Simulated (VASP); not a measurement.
Here is a VASP 6.6.1 calculation.

INCAR

```
SYSTEM = NdBRh3
PREC = Accurate
ENCUT = 480
EDIFF = 1E-6
ISMEAR = -1
SIGMA = 0.05
LREAL = .False.
LASPH = .True.
NELM = 100
ALGO = Normal
ISIF = 3
LWAVE = .False.
LCHARG = .False.
ISPIN = 2
MAGMOM = 3 0.6 0.6 0.6 0
LORBIT = 11
LMAXMIX = 6
GGA = PE
IBRION = 2
NSW = 40
EDIFFG = -0.02
```

Contents of KPOINTS:

```
regular mesh
0
Gamma
  6 6 6
  0 0 0
```

The input POSCAR:

```
NdBRh3
1.0
    4.2100000000      0.0000000000      0.0000000000
    0.0000000000      4.2100000000      0.0000000000
    0.0000000000      0.0000000000      4.2100000000
Nd Rh B
1 3 1
Direct
    0.0000000000      0.0000000000      0.0000000000
    0.5000000000      0.5000000000      0.0000000000
    0.5000000000      0.0000000000      0.5000000000
    0.0000000000      0.5000000000      0.5000000000
    0.5000000000      0.5000000000      0.5000000000
```

Potentials or basis: VASP PAW PBE potentials, release 64 (Nd, Rh_pv, B_s).

The run is started by

```bash
$ cat potpaw_PBE.64/Nd/POTCAR potpaw_PBE.64/Rh_pv/POTCAR potpaw_PBE.64/B_s/POTCAR > POTCAR
$ mpirun -np 1 vasp_std > vasp.out
```

**Question.** Predict the net moment.

**Answer.** 0.00 μB per cell.

**Question.** Predict the space group after relaxing (to 0.05 Å).

**Answer.** Pm-3m (No. 221).

Final structure:
```cif
data_structure
_symmetry_space_group_name_H-M 'P 1'
_symmetry_Int_Tables_number 1
_cell_length_a 4.2200
_cell_length_b 4.2200
_cell_length_c 4.2200
_cell_angle_alpha 90.000
_cell_angle_beta 90.000
_cell_angle_gamma 90.000
_cell_volume 75.15
loop_
_atom_site_label
_atom_site_type_symbol
_atom_site_fract_x
_atom_site_fract_y
_atom_site_fract_z
_atom_site_occupancy
Nd1 Nd 0.00000 0.00000 0.00000 1
Rh1 Rh 0.50000 0.50000 0.00000 1
Rh2 Rh 0.50000 0.00000 0.50000 1
Rh3 Rh 0.00000 0.50000 0.50000 1
B1 B 0.50000 0.50000 0.50000 1
```

Caveat: the magnetic or orbital state may not be the lowest. Zero-point motion and thermal expansion aren't in these numbers.

The PBE cell relaxation behind this (5 atoms in its input) needed 14 min (wall time) on one MPI rank of Intel Xeon Platinum 8488C (Sapphire Rapids). The host was shared with other jobs, which can slow a run.
